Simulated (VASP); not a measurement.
# Al2O3: NMR shieldings, part 5 of 8

Aim: NMR shielding tensors and field gradients of Al2O3. The cell has space group Cmc2_1, a computed entry that need not be the common form of this compound. The start is a computed cell from the Materials Project.

VASP 6.6.1, plane waves and PAW; the level of theory is named at each step.

So far. Step 2 (Relaxation): At LDA, with these data sets, the largest force is down to 0.0064 eV/Å. Step 3 (Ground state): The cell has a gap of 4.17 eV on this mesh.

## (5) Cell strained

Level of this step: chemical shifts by linear response (GIPAW), LDA; plane waves and PAW (Al, O) (VASP).

A strained cell shows how shieldings follow the geometry.

INCAR

```
SYSTEM = Al2O3
PREC = Accurate
ENCUT = 560
EDIFF = 1E-09
NELM = 100
ISMEAR = 0
SIGMA = 0.01
LREAL = .FALSE.
ALGO = Normal
GGA = CA
NBANDS = 34
LWAVE = .FALSE.
LCHARG = .FALSE.
KPAR = 4
LCHIMAG = .TRUE.
LEFG = .TRUE.
DQ = 0.001
ICHIBARE = 1
LNMR_SYM_RED = .TRUE.
```

POSCAR

```
Al2O3
1.0
    4.8930330000     -2.7990540000      0.0127660000
    4.8639360000      2.7479290000      0.0007410000
    0.0068780000     -0.0107580000      4.8438400000
Al O
4 6
Direct
    0.0083185832      0.3284072891      0.9312943524
    0.6715927109      0.9916814168      0.9312943524
    0.3284072891      0.0083185832      0.4312943524
    0.9916814168      0.6715927109      0.4312943524
    0.2153714547      0.7846285453      0.4890611607
    0.1034459571      0.3414998254      0.5880450672
    0.6585001746      0.8965540429      0.5880450672
    0.3414998254      0.1034459571      0.0880450672
    0.8965540429      0.6585001746      0.0880450672
    0.7846285453      0.2153714547      0.9890611607
```

KPOINTS

```
Automatic mesh
0
Gamma
4 4 4
0 0 0
```

PAW data sets: Al and O (LDA family, release 64).

Command:

```
$ mpirun -np 4 vasp_std
```

What it wrote:

```text
[... set-up lines as in an earlier step ...]
 entering main loop
       N       E                     dE             d eps       ncg     rms          rms(c)
DAV:   1     0.264308081587E+03    0.26431E+03   -0.24939E+04  2448   0.135E+03
DAV:   2    -0.724017920474E+02   -0.33671E+03   -0.32556E+03  3188   0.293E+02
DAV:   3    -0.929862599254E+02   -0.20584E+02   -0.20492E+02  3118   0.771E+01
DAV:   4    -0.932187520597E+02   -0.23249E+00   -0.23230E+00  2960   0.925E+00
DAV:   5    -0.932219509184E+02   -0.31989E-02   -0.31975E-02  3072   0.107E+00    0.203E+01
DAV:   6    -0.816023657483E+02    0.11620E+02   -0.46308E+01  2894   0.349E+01    0.769E+00
DAV:   7    -0.813818280925E+02    0.22054E+00   -0.10735E+00  2742   0.536E+00    0.373E+00
DAV:   8    -0.812323162146E+02    0.14951E+00   -0.13665E-01  3106   0.271E+00    0.851E-01
DAV:   9    -0.812235858770E+02    0.87303E-02   -0.20991E-02  3152   0.937E-01    0.323E-01
DAV:  10    -0.812239544603E+02   -0.36858E-03   -0.13763E-03  2678   0.230E-01    0.225E-01
DAV:  11    -0.812243726586E+02   -0.41820E-03   -0.76056E-04  2740   0.180E-01    0.462E-02
DAV:  12    -0.812243525415E+02    0.20117E-04   -0.18665E-04  2964   0.851E-02    0.150E-02
DAV:  13    -0.812243547835E+02   -0.22420E-05   -0.48131E-05  2808   0.387E-02    0.909E-03
DAV:  14    -0.812243544588E+02    0.32472E-06   -0.60970E-06  2890   0.168E-02    0.231E-03
DAV:  15    -0.812243545358E+02   -0.77013E-07   -0.55877E-07  3004   0.471E-03    0.160E-03
DAV:  16    -0.812243545415E+02   -0.56307E-08   -0.99198E-08  2848   0.217E-03    0.497E-04
DAV:  17    -0.812243545398E+02    0.16953E-08   -0.16741E-08  3452   0.122E-03    0.223E-04
DAV:  18    -0.812243545396E+02    0.13279E-09   -0.79452E-09  2722   0.516E-04
ion   1
     0.0000000    -0.4016214     0.4970073    -0.3478807    -0.6034132     1.3436257
     0.0000349    -0.4016214     0.4970073    -0.3478807    -0.6034132     1.3436257
     0.0000480    -0.4016214     0.4970073    -0.3478807    -0.6034132     1.3436257
     0.0000661    -0.4016214     0.4970073    -0.3478807    -0.6034132     1.3436257
     0.0000910    -0.4016214     0.4970073    -0.3478807    -0.6034132     1.3436257

     0.0000000    -5.9352850     7.3595649    -5.3801203    -8.9428747    20.7544719
     0.0000349    -5.9352771     7.3595551    -5.3801131    -8.9428629    20.7544442
     0.0000480    -5.9352721     7.3595490    -5.3801086    -8.9428554    20.7544269
     0.0000661    -5.9352639     7.3595388    -5.3801011    -8.9428430    20.7543979
     0.0000910    -5.9352502     7.3595218    -5.3800887    -8.9428224    20.7543498

ion   2
     0.0000000     0.4505276     0.3650053    -0.3704202     0.6737103     1.3523317
     0.0000349     0.4505276     0.3650053    -0.3704202     0.6737103     1.3523317
     0.0000480     0.4505276     0.3650053    -0.3704202     0.6737103     1.3523317
     0.0000661     0.4505276     0.3650053    -0.3704202     0.6737103     1.3523317
     0.0000910     0.4505276     0.3650053    -0.3704202     0.6737103     1.3523317

     0.0000000     6.6772967     5.4037704    -5.6783998     9.9920374    20.8935022
     0.0000349     6.6772878     5.4037632    -5.6783922     9.9920241    20.8934743
     0.0000480     6.6772823     5.4037587    -5.6783875     9.9920158    20.8934569
     0.0000661     6.6772730     5.4037512    -5.6783796     9.9920019    20.8934277
     0.0000910     6.6772576     5.4037387    -5.6783664     9.9919789    20.8933792

ion   3
     0.0000000     0.5280183    -0.3372541    -0.3612015    -0.6760565     1.3449960
     0.0000349     0.5280183    -0.3372541    -0.3612015    -0.6760565     1.3449960
     0.0000480     0.5280183    -0.3372541    -0.3612015    -0.6760565     1.3449960
     0.0000661     0.5280183    -0.3372541    -0.3612015    -0.6760565     1.3449960
     0.0000910     0.5280183    -0.3372541    -0.3612015    -0.6760565     1.3449960

     0.0000000     7.8454560    -4.9808019    -5.5378340   -10.0276855    20.7859385
     0.0000349     7.8454456    -4.9807953    -5.5378266   -10.0276722    20.7859107
     0.0000480     7.8454391    -4.9807911    -5.5378220   -10.0276639    20.7858934
     0.0000661     7.8454281    -4.9807842    -5.5378142   -10.0276499    20.7858644
     0.0000910     7.8454100    -4.9807727    -5.5378014   -10.0276268    20.7858162

ion   4
     0.0000000    -0.4432604    -0.4646741    -0.3873462     0.5960363     1.2825942
     0.0000349    -0.4432604    -0.4646741    -0.3873462     0.5960363     1.2825942
     0.0000480    -0.4432604    -0.4646741    -0.3873462     0.5960363     1.2825942
     0.0000661    -0.4432604    -0.4646741    -0.3873462     0.5960363     1.2825942
     0.0000910    -0.4432604    -0.4646741    -0.3873462     0.5960363     1.2825942

     0.0000000    -6.5838854    -6.8545789    -5.9696130     8.8201472    19.8395040
     0.0000349    -6.5838766    -6.8545698    -5.9696050     8.8201355    19.8394775
     0.0000480    -6.5838712    -6.8545641    -5.9696000     8.8201282    19.8394610
     0.0000661    -6.5838620    -6.8545546    -5.9695917     8.8201159    19.8394332
     0.0000910    -6.5838468    -6.8545388    -5.9695778     8.8200956    19.8393872

ion   5
     0.0000000     0.4826936    -1.1319632     1.7648699    -0.2416871    -5.7471682
     0.0000293     0.4826936    -1.1319632     1.7648699    -0.2416871    -5.7471682
     0.0000403     0.4826936    -1.1319632     1.7648698    -0.2416871    -5.7471681
     0.0000555     0.4826936    -1.1319632     1.7648698    -0.2416871    -5.7471680
     0.0000765     0.4826936    -1.1319632     1.7648697    -0.2416871    -5.7471678

     0.0000000     1.4814490    -2.8379491     9.9642425    -0.7147868   -25.1057604
     0.0000293     1.4814487    -2.8379485     9.9642395    -0.7147866   -25.1057531
     0.0000403     1.4814484    -2.8379481     9.9642374    -0.7147865   -25.1057483
     0.0000555     1.4814480    -2.8379473     9.9642339    -0.7147863   -25.1057400
     0.0000765     1.4814473    -2.8379461     9.9642280    -0.7147860   -25.1057260

ion   6
     0.0000000    -6.9289183    -1.7486389    -2.4269818     4.2868145     4.3682775
     0.0000293    -6.9289182    -1.7486389    -2.4269818     4.2868145     4.3682774
     0.0000403    -6.9289181    -1.7486389    -2.4269817     4.2868145     4.3682774
     0.0000555    -6.9289180    -1.7486388    -2.4269817     4.2868144     4.3682773
     0.0000765    -6.9289178    -1.7486388    -2.4269816     4.2868143     4.3682772

     0.0000000   -25.0226182    -6.6271780    -9.2192433    15.9227571    15.6434150
     0.0000293   -25.0226114    -6.6271762    -9.2192408    15.9227528    15.6434108
[...]
RMM:   7    -0.162524576432E+03   -0.15962E-04   -0.24275E-05  4804   0.977E-03
RMM:   8    -0.162524577933E+03   -0.15005E-05   -0.41671E-06  4276   0.308E-03
RMM:   9    -0.162524578060E+03   -0.12769E-06   -0.17325E-07  3681   0.765E-04
RMM:  10    -0.162524578071E+03   -0.10270E-07   -0.24726E-08  3105   0.257E-04
RMM:  11    -0.162524578072E+03   -0.12131E-08   -0.19788E-09  2637   0.100E-04
RMM:  12    -0.162524578072E+03   -0.11670E-09   -0.25192E-10  2344   0.640E-05
BDIR= 3  IDIR= 1  IQ=  0
DAV:   1    -0.480558532846E+03   -0.48056E+03   -0.67844E-10  1430   0.194E-04
DAV:   2    -0.480558532846E+03   -0.21146E-10   -0.13272E-10  1416   0.686E-05
       N       E                     dE             d eps       ncg     rms
RMM:   1    -0.158418654817E+03   -0.15842E+03   -0.19640E+02  4192   0.538E+01
RMM:   2    -0.162173014361E+03   -0.37544E+01   -0.98363E+00  4727   0.916E+00
RMM:   3    -0.162500644410E+03   -0.32763E+00   -0.40026E-01  4740   0.174E+00
RMM:   4    -0.162517070128E+03   -0.16426E-01   -0.36480E-02  4752   0.451E-01
RMM:   5    -0.162518689816E+03   -0.16197E-02   -0.26004E-03  4769   0.118E-01
RMM:   6    -0.162518824558E+03   -0.13474E-03   -0.31267E-04  4782   0.352E-02
RMM:   7    -0.162518840436E+03   -0.15878E-04   -0.24517E-05  4795   0.981E-03
RMM:   8    -0.162518841929E+03   -0.14929E-05   -0.41468E-06  4261   0.306E-03
RMM:   9    -0.162518842053E+03   -0.12387E-06   -0.16672E-07  3659   0.756E-04
RMM:  10    -0.162518842062E+03   -0.97677E-08   -0.23060E-08  3083   0.252E-04
RMM:  11    -0.162518842064E+03   -0.11894E-08   -0.19547E-09  2622   0.101E-04
RMM:  12    -0.162518842064E+03   -0.11457E-09   -0.24768E-10  2331   0.642E-05
BDIR= 3  IDIR= 1  IQ=  1
DAV:   1    -0.480562179278E+03   -0.48056E+03   -0.46295E-02  2572   0.995E-01
DAV:   2    -0.480562358077E+03   -0.17880E-03   -0.17880E-03  3042   0.216E-01
DAV:   3    -0.480562359456E+03   -0.13791E-05   -0.13790E-05  2950   0.187E-02
DAV:   4    -0.480562359484E+03   -0.28210E-07   -0.28209E-07  3108   0.282E-03
DAV:   5    -0.480562359485E+03   -0.88619E-09   -0.85358E-09  2576   0.452E-04
       N       E                     dE             d eps       ncg     rms
RMM:   1    -0.158414351628E+03   -0.15841E+03   -0.19638E+02  4193   0.538E+01
RMM:   2    -0.162166700273E+03   -0.37523E+01   -0.98274E+00  4727   0.916E+00
RMM:   3    -0.162493813984E+03   -0.32711E+00   -0.39896E-01  4740   0.174E+00
RMM:   4    -0.162510164648E+03   -0.16351E-01   -0.36231E-02  4753   0.450E-01
RMM:   5    -0.162511785066E+03   -0.16204E-02   -0.25956E-03  4777   0.118E-01
RMM:   6    -0.162511921111E+03   -0.13605E-03   -0.32417E-04  4796   0.354E-02
RMM:   7    -0.162511936250E+03   -0.15139E-04   -0.23315E-05  4805   0.969E-03
RMM:   8    -0.162511937659E+03   -0.14090E-05   -0.38355E-06  4276   0.302E-03
RMM:   9    -0.162511937779E+03   -0.12079E-06   -0.16458E-07  3677   0.752E-04
RMM:  10    -0.162511937789E+03   -0.96252E-08   -0.22760E-08  3095   0.251E-04
RMM:  11    -0.162511937790E+03   -0.11663E-08   -0.19189E-09  2635   0.100E-04
RMM:  12    -0.162511937790E+03   -0.11224E-09   -0.24268E-10  2343   0.641E-05
BDIR= 3  IDIR= 2  IQ= -1
DAV:   1    -0.480557637106E+03   -0.48056E+03   -0.45604E-02  2670   0.999E-01
DAV:   2    -0.480557826229E+03   -0.18912E-03   -0.18912E-03  2948   0.219E-01
DAV:   3    -0.480557827609E+03   -0.13802E-05   -0.13802E-05  2986   0.188E-02
DAV:   4    -0.480557827639E+03   -0.29705E-07   -0.29631E-07  2932   0.285E-03
DAV:   5    -0.480557827640E+03   -0.91637E-09   -0.93812E-09  2782   0.468E-04
       N       E                     dE             d eps       ncg     rms
RMM:   1    -0.158648410951E+03   -0.15865E+03   -0.19786E+02  4197   0.534E+01
RMM:   2    -0.162380578555E+03   -0.37322E+01   -0.87127E+00  4737   0.891E+00
RMM:   3    -0.162689415212E+03   -0.30884E+00   -0.30844E-01  4743   0.168E+00
RMM:   4    -0.162704000161E+03   -0.14585E-01   -0.31612E-02  4754   0.440E-01
RMM:   5    -0.162705582735E+03   -0.15826E-02   -0.23890E-03  4768   0.117E-01
RMM:   6    -0.162705705625E+03   -0.12289E-03   -0.29137E-04  4784   0.349E-02
RMM:   7    -0.162705719182E+03   -0.13558E-04   -0.18989E-05  4774   0.938E-03
RMM:   8    -0.162705720303E+03   -0.11205E-05   -0.28461E-06  4287   0.296E-03
RMM:   9    -0.162705720432E+03   -0.12880E-06   -0.18537E-07  3681   0.806E-04
RMM:  10    -0.162705720441E+03   -0.97365E-08   -0.24530E-08  3145   0.263E-04
RMM:  11    -0.162705720443E+03   -0.10753E-08   -0.15668E-09  2654   0.991E-05
RMM:  12    -0.162705720443E+03   -0.87880E-10   -0.20500E-10  2353   0.632E-05
BDIR= 3  IDIR= 2  IQ=  0
DAV:   1    -0.480558532846E+03   -0.48056E+03   -0.67830E-10  1430   0.194E-04
DAV:   2    -0.480558532846E+03   -0.56332E-10   -0.13088E-10  1416   0.686E-05
       N       E                     dE             d eps       ncg     rms
RMM:   1    -0.158646146034E+03   -0.15865E+03   -0.19785E+02  4195   0.534E+01
RMM:   2    -0.162375106396E+03   -0.37290E+01   -0.86863E+00  4736   0.891E+00
RMM:   3    -0.162686180135E+03   -0.31107E+00   -0.31022E-01  4743   0.169E+00
RMM:   4    -0.162700882699E+03   -0.14703E-01   -0.31934E-02  4754   0.442E-01
RMM:   5    -0.162702487334E+03   -0.16046E-02   -0.24154E-03  4760   0.118E-01
RMM:   6    -0.162702611663E+03   -0.12433E-03   -0.29422E-04  4780   0.350E-02
RMM:   7    -0.162702625700E+03   -0.14037E-04   -0.19817E-05  4765   0.951E-03
RMM:   8    -0.162702626872E+03   -0.11720E-05   -0.30321E-06  4280   0.300E-03
RMM:   9    -0.162702627001E+03   -0.12885E-06   -0.18116E-07  3666   0.800E-04
RMM:  10    -0.162702627011E+03   -0.97119E-08   -0.24997E-08  3130   0.262E-04
RMM:  11    -0.162702627012E+03   -0.10239E-08   -0.14696E-09  2635   0.972E-05
RMM:  12    -0.162702627012E+03   -0.78984E-10   -0.17201E-10  2329   0.623E-05
BDIR= 3  IDIR= 2  IQ=  1
DAV:   1    -0.480559048058E+03   -0.48056E+03   -0.45604E-02  2670   0.999E-01
DAV:   2    -0.480559237189E+03   -0.18913E-03   -0.18913E-03  2948   0.219E-01
DAV:   3    -0.480559238569E+03   -0.13796E-05   -0.13796E-05  2984   0.188E-02
DAV:   4    -0.480559238598E+03   -0.29653E-07   -0.29603E-07  2932   0.285E-03
DAV:   5    -0.480559238599E+03   -0.90944E-09   -0.93734E-09  2778   0.468E-04
       N       E                     dE             d eps       ncg     rms
RMM:   1    -0.158642786683E+03   -0.15864E+03   -0.19783E+02  4196   0.534E+01
RMM:   2    -0.162370951341E+03   -0.37282E+01   -0.86846E+00  4737   0.891E+00
RMM:   3    -0.162681900706E+03   -0.31095E+00   -0.31015E-01  4743   0.169E+00
RMM:   4    -0.162696597607E+03   -0.14697E-01   -0.31918E-02  4754   0.442E-01
RMM:   5    -0.162698201270E+03   -0.16037E-02   -0.24144E-03  4768   0.118E-01
RMM:   6    -0.162698325820E+03   -0.12455E-03   -0.29672E-04  4786   0.350E-02
RMM:   7    -0.162698339638E+03   -0.13817E-04   -0.19596E-05  4775   0.944E-03
RMM:   8    -0.162698340770E+03   -0.11323E-05   -0.28826E-06  4288   0.296E-03
RMM:   9    -0.162698340897E+03   -0.12752E-06   -0.18231E-07  3681   0.799E-04
RMM:  10    -0.162698340907E+03   -0.97018E-08   -0.24932E-08  3138   0.261E-04
RMM:  11    -0.162698340908E+03   -0.10183E-08   -0.14665E-09  2647   0.970E-05
RMM:  12    -0.162698340908E+03   -0.78444E-10   -0.17046E-10  2338   0.622E-05
       N       E                     dE             d eps       ncg     rms
RLQ:   1    -0.215059081317E+01   -0.21506E+01   -0.32666E+00  3254   0.632E+00
RLQ:   2    -0.226825164732E+01   -0.11766E+00   -0.25588E-01  4652   0.152E+00
RLQ:   3    -0.227493471458E+01   -0.66831E-02   -0.94426E-03  4530   0.258E-01
RLQ:   4    -0.227526162380E+01   -0.32691E-03   -0.54313E-04  4714   0.594E-02
RLQ:   5    -0.227528879103E+01   -0.27167E-04   -0.55638E-05  4667   0.159E-02
RLQ:   6    -0.227529128948E+01   -0.24985E-05   -0.52826E-06  4138   0.443E-03
RLQ:   7    -0.227529151612E+01   -0.22664E-06   -0.43267E-07  3919   0.125E-03
RLQ:   8    -0.227529153641E+01   -0.20293E-07   -0.41339E-08  3497   0.385E-04
RLQ:   9    -0.227529153856E+01   -0.21488E-08   -0.42829E-09  2869   0.134E-04
RLQ:  10    -0.227529153876E+01   -0.20235E-09   -0.39052E-10  2447   0.710E-05
```

Wall time 31 min (4 MPI ranks of AMD EPYC 7R43, shared host); peak memory 3.3 GiB.

[end of part 5 of 8]

[Lines on the potential files, build, host, timing and source positions are cut from VASP's logs without a mark.]

[Logs are printed without paths, hosts, clocks, repeated set-up lines and the standing remarks that a program may print on its own settings, such as how far it seeks lower states.]

[Hosts, paths, dates, database ids (printed as entryN), source tags and the programs' standing remarks are cut or masked in the printed files.]
